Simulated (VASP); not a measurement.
Here is a VASP 6.6.1 calculation.

Contents of INCAR:

```
SYSTEM = SmNiC2
ALGO = Normal
EDIFF = 1E-6
ENCUT = 520
GGA = PE
ISIF = 2
ISMEAR = 0
ISPIN = 2
LASPH = .True.
LCHARG = .False.
LMAXMIX = 6
LORBIT = 11
LREAL = .False.
LWAVE = .False.
MAGMOM = 5 1 0 0
NELM = 100
PREC = Accurate
SIGMA = 0.016
```

Contents of KPOINTS:

```
k-points
0
Gamma
  7 7 7
  0 0 0
```

The input POSCAR:

```
SmNiC2
1.0
    3.7546733400      0.0000000000      0.0000000000
    0.0000000000      2.2501404000      3.0249769100
    0.0000000000     -2.2501404000      3.0249769100
Sm Ni C
1 1 2
Direct
    0.0000000000      0.0004010700      0.0004010700
    0.5000000000      0.6113575600      0.6113575600
    0.5000000000      0.1501371400      0.4531042400
    0.5000000000      0.4531042400      0.1501371400
```

Potentials or basis: VASP PAW PBE potentials, release 64 (Sm, Ni, C).

Command:

```sh
$ cat potpaw_PBE.64/Sm/POTCAR potpaw_PBE.64/Ni/POTCAR potpaw_PBE.64/C/POTCAR > POTCAR
$ mpirun -np 1 vasp_std > vasp.out
```

(1) Predict the largest force.

(2) What does it give for the pressure?

Results:

(1) 0.461 eV/Å.

(2) 4.0 GPa.

Caveat: the magnetic or orbital state may not be the lowest.

The PBE single point behind this (4 atoms in its input) took 3.7 min of wall time on one MPI rank of Intel Xeon Platinum 8559C (Emerald Rapids). The host was shared with other jobs, which can slow a run.
